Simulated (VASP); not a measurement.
# LaCoPO with PBE + D3(BJ) + U: from relaxation to properties, part 2 of 8

What structure and properties does PBE + D3(BJ) + U give LaCoPO, and how near are they to the measured ones? The start is a computed cell from the Materials Project.

VASP 6.6.1; PBE with D3(BJ), DFT+U (Co d 3 eV), spin-polarised from a ferromagnetic start; plane waves and PAW (La, Co, P, O).

So far: The structure; Full relaxation (PBE + D3(BJ) + U).

### Step 2. Full relaxation (PBE + D3(BJ) + U) (continued)

Parts of OUTCAR (step 2):

```text
ion  position               nearest neighbor table
   1  0.000  0.500  0.847-   7 2.36   8 2.36   7 2.36   8 2.36
   2  0.500  0.000  0.153-   7 2.36   8 2.36   8 2.36   7 2.36
   3  0.500  0.500  0.500-   5 2.22   6 2.22   5 2.22   6 2.22   4 2.82   4 2.82   4 2.82   4 2.82

  LATTYP: Found a simple tetragonal cell.
 ALAT       =     3.9912560000
 C/A-ratio  =     2.0707581774

 Subroutine GETGRP returns: Found 16 space group operations
 (whereof  8 operations were pure point group operations)

The static configuration has the point symmetry D_2d.
 The point group associated with its full space group is D_4h.

 Found     12 irreducible k-points:

   k-points           NKPTS =     12   k-points in BZ     NKDIM =     12   number of bands    NBANDS=     46

   dimension x,y,z NGX =    30 NGY =   30 NGZ =   64
   dimension x,y,z NGXF=    60 NGYF=   60 NGZF=  128

   ENCUT  =  520.0 eV  38.22 Ry    6.18 a.u.   7.42  7.42 15.37*2*pi/ulx,y,z

   NELECT =      62.0000    total number of electrons

 k-points in reciprocal lattice and weights: Automatic mesh
   0.00000000  0.00000000  0.00000000       0.013
   0.20000000  0.00000000  0.00000000       0.053
   0.40000000  0.00000000  0.00000000       0.053
   0.20000000  0.20000000  0.00000000       0.053
   0.40000000  0.20000000  0.00000000       0.107
   0.40000000  0.40000000  0.00000000       0.053
   0.00000000  0.00000000  0.33333333       0.027
   0.20000000  0.00000000  0.33333333       0.107
   0.40000000  0.00000000  0.33333333       0.107
   0.20000000  0.20000000  0.33333333       0.107
   0.40000000  0.20000000  0.33333333       0.213
   0.40000000  0.40000000  0.33333333       0.107

 Edisp (eV)   -2.90247

atom =   3  type =  2  l = 2

 onsite density matrix

spin component  1

  0.9227  0.0000  0.0000  0.0000  0.0000
  0.0000  0.8262  0.0000  0.0000  0.0000
  0.0000  0.0000  0.8535  0.0000  0.0000
  0.0000  0.0000  0.0000  0.8262 -0.0000
  0.0000  0.0000  0.0000 -0.0000  0.7585

spin component  2

  0.3616  0.0000  0.0000 -0.0000 -0.0000
  0.0000  0.7926 -0.0000  0.0000 -0.0000
  0.0000 -0.0000  0.7603 -0.0000  0.0000
 -0.0000  0.0000 -0.0000  0.7926  0.0000
 -0.0000 -0.0000  0.0000  0.0000  0.7496

 occupancies and eigenvectors

  o =  0.3616  v =  0.0000  0.0000  0.0000  0.0000  0.0000  1.0000  0.0000  0.0000  0.0000  0.0000      0.0000  0.0000  0.0000  0.0000  0.0000  0.0000  0.0000  0.0000  0.0000  0.0000
  o =  0.7496  v =  0.0000  0.0000  0.0000  0.0000  0.0000  0.0000  0.0000 -0.0000 -0.0000  1.0000      0.0000  0.0000  0.0000  0.0000  0.0000  0.0000  0.0000  0.0000  0.0000  0.0000
  o =  0.7585  v =  0.0000 -0.0000 -0.0000 -0.0000  1.0000  0.0000  0.0000  0.0000  0.0000  0.0000      0.0000  0.0000  0.0000  0.0000  0.0000  0.0000  0.0000  0.0000  0.0000  0.0000
  o =  0.7603  v =  0.0000  0.0000  0.0000  0.0000  0.0000  0.0000 -0.0000 -1.0000 -0.0000 -0.0000      0.0000  0.0000  0.0000  0.0000  0.0000  0.0000  0.0000  0.0000  0.0000  0.0000
  o =  0.7926  v =  0.0000  0.0000  0.0000  0.0000  0.0000  0.0000 -0.0709  0.0000 -0.9975 -0.0000      0.0000  0.0000  0.0000  0.0000  0.0000  0.0000  0.0000  0.0000  0.0000  0.0000
  o =  0.7926  v =  0.0000  0.0000  0.0000  0.0000  0.0000  0.0000  0.9975  0.0000 -0.0709 -0.0000      0.0000  0.0000  0.0000  0.0000  0.0000  0.0000  0.0000  0.0000  0.0000  0.0000
  o =  0.8262  v =  0.0000 -1.0000 -0.0000  0.0000 -0.0000  0.0000  0.0000  0.0000  0.0000  0.0000      0.0000  0.0000  0.0000  0.0000  0.0000  0.0000  0.0000  0.0000  0.0000  0.0000
  o =  0.8262  v =  0.0000 -0.0000 -0.0000 -1.0000 -0.0000  0.0000  0.0000  0.0000  0.0000  0.0000      0.0000  0.0000  0.0000  0.0000  0.0000  0.0000  0.0000  0.0000  0.0000  0.0000
  o =  0.8535  v =  0.0000 -0.0000  1.0000 -0.0000  0.0000  0.0000  0.0000  0.0000  0.0000  0.0000      0.0000  0.0000  0.0000  0.0000  0.0000  0.0000  0.0000  0.0000  0.0000  0.0000
  o =  0.9227  v =  1.0000  0.0000  0.0000  0.0000  0.0000  0.0000  0.0000  0.0000  0.0000  0.0000      0.0000  0.0000  0.0000  0.0000  0.0000  0.0000  0.0000  0.0000  0.0000  0.0000

atom =   4  type =  2  l = 2

 onsite density matrix

spin component  1

  0.9227 -0.0000  0.0000  0.0000  0.0000
 -0.0000  0.8262  0.0000  0.0000  0.0000
  0.0000  0.0000  0.8535 -0.0000  0.0000
  0.0000  0.0000 -0.0000  0.8262 -0.0000
  0.0000  0.0000  0.0000 -0.0000  0.7585

spin component  2

  0.3616  0.0000  0.0000 -0.0000 -0.0000
  0.0000  0.7926 -0.0000  0.0000 -0.0000
  0.0000 -0.0000  0.7603  0.0000 -0.0000
 -0.0000  0.0000  0.0000  0.7926  0.0000
 -0.0000 -0.0000 -0.0000  0.0000  0.7496

 occupancies and eigenvectors

  o =  0.3616  v =  0.0000  0.0000  0.0000  0.0000  0.0000  1.0000  0.0000  0.0000  0.0000  0.0000      0.0000  0.0000  0.0000  0.0000  0.0000  0.0000  0.0000  0.0000  0.0000  0.0000
  o =  0.7496  v =  0.0000  0.0000  0.0000  0.0000  0.0000  0.0000  0.0000  0.0000 -0.0000  1.0000      0.0000  0.0000  0.0000  0.0000  0.0000  0.0000  0.0000  0.0000  0.0000  0.0000
  o =  0.7585  v =  0.0000  0.0000 -0.0000 -0.0000  1.0000  0.0000  0.0000  0.0000  0.0000  0.0000      0.0000  0.0000  0.0000  0.0000  0.0000  0.0000  0.0000  0.0000  0.0000  0.0000
  o =  0.7603  v =  0.0000  0.0000  0.0000  0.0000  0.0000  0.0000 -0.0000  1.0000  0.0000 -0.0000      0.0000  0.0000  0.0000  0.0000  0.0000  0.0000  0.0000  0.0000  0.0000  0.0000
  o =  0.7926  v =  0.0000  0.0000  0.0000  0.0000  0.0000  0.0000  0.0166 -0.0000  0.9999 -0.0000      0.0000  0.0000  0.0000  0.0000  0.0000  0.0000  0.0000  0.0000  0.0000  0.0000
  o =  0.7926  v =  0.0000  0.0000  0.0000  0.0000  0.0000  0.0000  0.9999  0.0000 -0.0166 -0.0000      0.0000  0.0000  0.0000  0.0000  0.0000  0.0000  0.0000  0.0000  0.0000  0.0000
  o =  0.8262  v =  0.0000 -0.0088 -0.0000 -1.0000 -0.0000  0.0000  0.0000  0.0000  0.0000  0.0000      0.0000  0.0000  0.0000  0.0000  0.0000  0.0000  0.0000  0.0000  0.0000  0.0000
  o =  0.8262  v =  0.0000 -1.0000  0.0000  0.0088  0.0000  0.0000  0.0000  0.0000  0.0000  0.0000      0.0000  0.0000  0.0000  0.0000  0.0000  0.0000  0.0000  0.0000  0.0000  0.0000
  o =  0.8535  v =  0.0000 -0.0000 -1.0000  0.0000 -0.0000  0.0000  0.0000  0.0000  0.0000  0.0000      0.0000  0.0000  0.0000  0.0000  0.0000  0.0000  0.0000  0.0000  0.0000  0.0000
  o =  0.9227  v =  1.0000  0.0000  0.0000  0.0000  0.0000  0.0000  0.0000  0.0000  0.0000  0.0000      0.0000  0.0000  0.0000  0.0000  0.0000  0.0000  0.0000  0.0000  0.0000  0.0000

 average (electrostatic) potential at core
       1 -94.1884       2 -94.1884       3 -79.2423       4 -79.2423       5 -79.9724
       6 -79.9724       7 -66.4170       8 -66.4170

 E-fermi :   8.7763

 spin component 1
 k-point     1 :       0.0000    0.0000    0.0000
  band No.  band energies     occupation
    ...
     27       6.7243      1.00000
     28       6.8565      1.00000
     29       7.5908      1.00000
     30       7.5908      1.00000
     31       7.9396      1.00000
     32      10.4534      0.00000
     33      10.5839      0.00000
     34      10.9224      0.00000
     35      10.9224      0.00000
     36      11.0326      0.00000
    ...

 k-point     2 :       0.2000    0.0000    0.0000
  band No.  band energies     occupation
    ...
     27       6.6472      1.00000
     28       6.6829      1.00000
     29       7.0939      1.00000
     30       7.9514      1.00000
     31       7.9596      1.00000
     32       9.7443      0.00000
     33      10.4358      0.00000
     34      10.4991      0.00000
     35      10.9073      0.00000
     36      11.4917      0.00000
    ...

 k-point     3 :       0.4000    0.0000    0.0000
  band No.  band energies     occupation
    ...
     27       6.3580      1.00000
     28       6.4180      1.00000
     29       7.0608      1.00000
     30       7.5536      1.00000
     31       8.7589      0.68877
     32       9.4104      0.00000
     33       9.6484      0.00000
     34       9.8640      0.00000
     35      11.2560      0.00000
     36      11.4022      0.00000
    ...

 k-point     4 :       0.2000    0.2000    0.0000
  band No.  band energies     occupation
    ...
     27       6.5814      1.00000
     28       6.7654      1.00000
     29       6.9554      1.00000
     30       7.4867      1.00000
     31       7.8706      1.00000
     32       9.4226      0.00000
     33       9.4342      0.00000
     34       9.9256      0.00000
     35      11.4874      0.00000
     36      11.6502      0.00000
    ...

 k-point     5 :       0.4000    0.2000    0.0000
  band No.  band energies     occupation
    ...
     28       6.6299      1.00000
     29       6.8922      1.00000
     30       7.4037      1.00000
     31       7.9201      1.00000
     32       8.6131      1.00000
     33       8.9531      0.00000
     34       9.2771      0.00000
     35      11.6446      0.00000
     36      11.7865      0.00000
     37      11.8729      0.00000
    ...

 k-point     6 :       0.4000    0.4000    0.0000
  band No.  band energies     occupation
    ...
     30       7.1574      1.00000
     31       7.3450      1.00000
     32       7.7112      1.00000
     33       7.9391      1.00000
     34       8.2530      1.00000
     35      11.7526      0.00000
     36      11.7871      0.00000
     37      11.8673      0.00000
     38      11.9466      0.00000
     39      12.0430      0.00000
    ...

 Edisp (eV)   -2.90087

  Total       0.04518     0.04518    -0.00604     0.00000     0.00000    -0.00000
  in kB       0.57068     0.57068    -0.07628     0.00000     0.00000    -0.00000
  external pressure =        0.36 kB  Pullay stress =        0.00 kB

  energy-cutoff  :      520.00
  volume of cell :      126.83
      direct lattice vectors                 reciprocal lattice vectors
     3.960204074  0.000000000  0.000000000     0.252512240  0.000000000  0.000000000
     0.000000000  3.960204074  0.000000000     0.000000000  0.252512240 -0.000000000
     0.000000000  0.000000000  8.087031129    -0.000000000 -0.000000000  0.123654773

 POSITION                                       TOTAL-FORCE (eV/Angst)
 -----------------------------------------------------------------------------------
      0.00000      1.98010      6.83001         0.000000     -0.000000     -0.002701
      1.98010      3.96020      1.25702         0.000000      0.000000      0.002701
      1.98010      1.98010      4.04352         0.000000      0.000000      0.000000
      0.00000      0.00000      4.04352         0.000000      0.000000      0.000000
      1.98010      3.96020      5.01550        -0.000000     -0.000000     -0.003842
      0.00000      1.98010      3.07153         0.000000      0.000000      0.003842
      0.00000      0.00000      0.00000         0.000000      0.000000      0.000000
      1.98010      1.98010      0.00000         0.000000     -0.000000      0.000000
 -----------------------------------------------------------------------------------
    total drift:                                0.000000      0.000000      0.000000

  FREE ENERGIE OF THE ION-ELECTRON SYSTEM (eV)
  ---------------------------------------------------
  free  energy   TOTEN  =       -58.2047000958 eV

  energy  without entropy=      -58.2037721928  energy(sigma->0) =      -58.20423614

 reached required accuracy - stopping structural energy minimisation

 total charge
# of ion       s       p       d       f       tot
--------------------------------------------------
    1        2.022   5.684   0.700   0.249   8.654
    2        2.022   5.684   0.700   0.249   8.654
    3        0.458   0.542   7.606   0.000   8.607
    4        0.458   0.542   7.606   0.000   8.607
    5        1.033   1.468   0.000   0.000   2.502
    6        1.033   1.468   0.000   0.000   2.502
    7        1.572   3.478   0.000   0.000   5.050
    8        1.572   3.478   0.000   0.000   5.050
--------------------------------------------------
tot         10.169  22.346  16.612   0.498  49.625

 magnetization (x)
# of ion       s       p       d       f       tot
--------------------------------------------------
    1       -0.000  -0.000   0.001  -0.003  -0.003
    2       -0.000  -0.000   0.001  -0.003  -0.003
    3        0.013  -0.005   0.731   0.000   0.740
    4        0.013  -0.005   0.731   0.000   0.740
    5        0.001  -0.002   0.000   0.000  -0.001
    6        0.001  -0.002   0.000   0.000  -0.001
    7       -0.000  -0.003   0.000   0.000  -0.003
    8       -0.000  -0.003   0.000   0.000  -0.003
--------------------------------------------------
tot          0.027  -0.020   1.464  -0.006   1.465

[... 6 further parts left out ...]
```

CONTCAR:

```
LaCoPO
   1.00000000000000
     3.9602040739109059    0.0000000000000000    0.0000000000000000
     0.0000000000000000    3.9602040739109059    0.0000000000000000
     0.0000000000000000    0.0000000000000000    8.0870311291554167
  La              Co              P               O
     2     2     2     2
Direct
     0.0000000000000000    0.5000000000000000    0.8445631456566963
     0.5000000000000000    1.0000000000000000    0.1554368543433036
     0.5000000000000000    0.5000000000000000    0.5000000000000000
     0.0000000000000000    0.0000000000000000    0.5000000000000000
     0.5000000000000000    1.0000000000000000    0.6201900875275344
     0.0000000000000000    0.5000000000000000    0.3798099124724654
     0.0000000000000000    0.0000000000000000    0.0000000000000000
     0.5000000000000000    0.5000000000000000    0.0000000000000000
```

The magnetic state follows from one typed start and may not be the lowest. The k-mesh is coarse for a metal. The run keeps the 16 symmetry operations of its start, so it cannot find a distortion of lower symmetry.

Step by step:

```tsv
step	energy less that of the first step (eV)	largest force (eV/Å)	pressure (GPa)	volume (Å³)
1	0.0000	0.1024	-3.74	131.66
2	-0.0006	0.7173	4.06	124.47
3	-0.0448	0.3375	-0.02	127.98
4	-0.0552	0.1062	0.01	127.31
5	-0.0568	0.0723	0.03	126.97
6	-0.0568	0.0777	0.02	126.94
7	-0.0581	0.0284	-0.01	126.90
8	-0.0583	0.0160	-0.04	126.88
9	-0.0583	0.0135	-0.03	126.88
10	-0.0583	0.0112	-0.05	126.88
11	-0.0582	0.0152	-0.05	126.89
12	-0.0583	0.0107	-0.06	126.88
13	-0.0583	0.0127	0.07	126.76
14	-0.0583	0.0038	0.04	126.83
```

```tsv
conventional cell, symmetrised	before	after	change
a (Å)	3.991	3.960	-0.8 %
b (Å)	3.991	3.960	-0.8 %
c (Å)	8.265	8.087	-2.2 %
volume (Å³/atom)	16.46	15.85	-3.7 %
```

The atoms that moved most (Å, as changes of fractional coordinates times the final cell):

```tsv
atom	dx	dy	dz	length
La2	0.000	0.000	0.019	0.019
La1	0.000	0.000	-0.019	0.019
P5	0.000	0.000	0.015	0.015
P6	0.000	0.000	-0.015	0.015
```

Final coordinates:

```
La Co P O
1.0
     3.96020    0.00000    0.00000
     0.00000    3.96020    0.00000
     0.00000    0.00000    8.08703
La Co P O
2 2 2 2
Direct
  0.00000 0.50000 0.84456
  0.50000 0.00000 0.15544
  0.50000 0.50000 0.50000
  0.00000 0.00000 0.50000
  0.50000 0.00000 0.62019
  0.00000 0.50000 0.37981
  0.00000 0.00000 0.00000
  0.50000 0.50000 0.00000
```

This step gave:

* electrons: 62
* bands: 46
* irreducible k-points: 12
* symmetry operations: 16
* free energy (TOTEN): -58.2047 eV
* energy at zero smearing: -58.2042 eV
* Fermi energy: 8.776 eV
* pressure: 0.03550 GPa
* moment of the cell, from the last line of the log: 1.36 μB
* metallic: yes
* SCF cycles over all ionic steps: 132

Spin moment in the PAW sphere by atom:

```tsv
atom	spin moment in the PAW sphere (μB)
La1	-0.003
La2	-0.003
Co3	0.740
Co4	0.740
P5	-0.001
P6	-0.001
O7	-0.003
O8	-0.003
```

It ends with a largest force of 0.004 eV/Å and a pressure of 0.04 GPa.

Wall times in the study that this comes from, which may hold more runs than are used here (VASP, PBE+U+D3(BJ), spin-polarised, LaCoPO, 8 atoms, cutoff 520 eV), all on 4 MPI ranks of Intel Xeon Platinum 8559C (Emerald Rapids), shared host:

| run | k-mesh | runs | wall time |
| --- | --- | --- | --- |
| cell relaxation | 5×5×3 | 2 | 52 s to 6.8 min each |
| SCF | 5×5×3 | 1 | 46 s |
| SCF and bands | 5×5×3 | 1 | 4.4 min |
| SCF and DOS | 7×7×4 | 1 | 2.4 min |
| finite displacements | 8×8×4 | 1 | 57 min |

(Part 2 of 8 ends here.)

[Lines on the potential files, build, host, timing and source positions are cut from VASP's logs without a mark.]

[Logs are printed without paths, hosts, clocks, repeated set-up lines and the standing remarks that a program may print on its own settings, such as how far it seeks lower states.]

[Hosts, paths, dates, database ids (printed as entryN), source tags and the programs' standing remarks are cut or masked in the printed files.]

[A measured line is paired with the nearest computed mode of its activity, which favours agreement.]

[In band tables of VASP the shares of atoms and orbitals are scaled to a sum of 1 inside the atoms' spheres.]
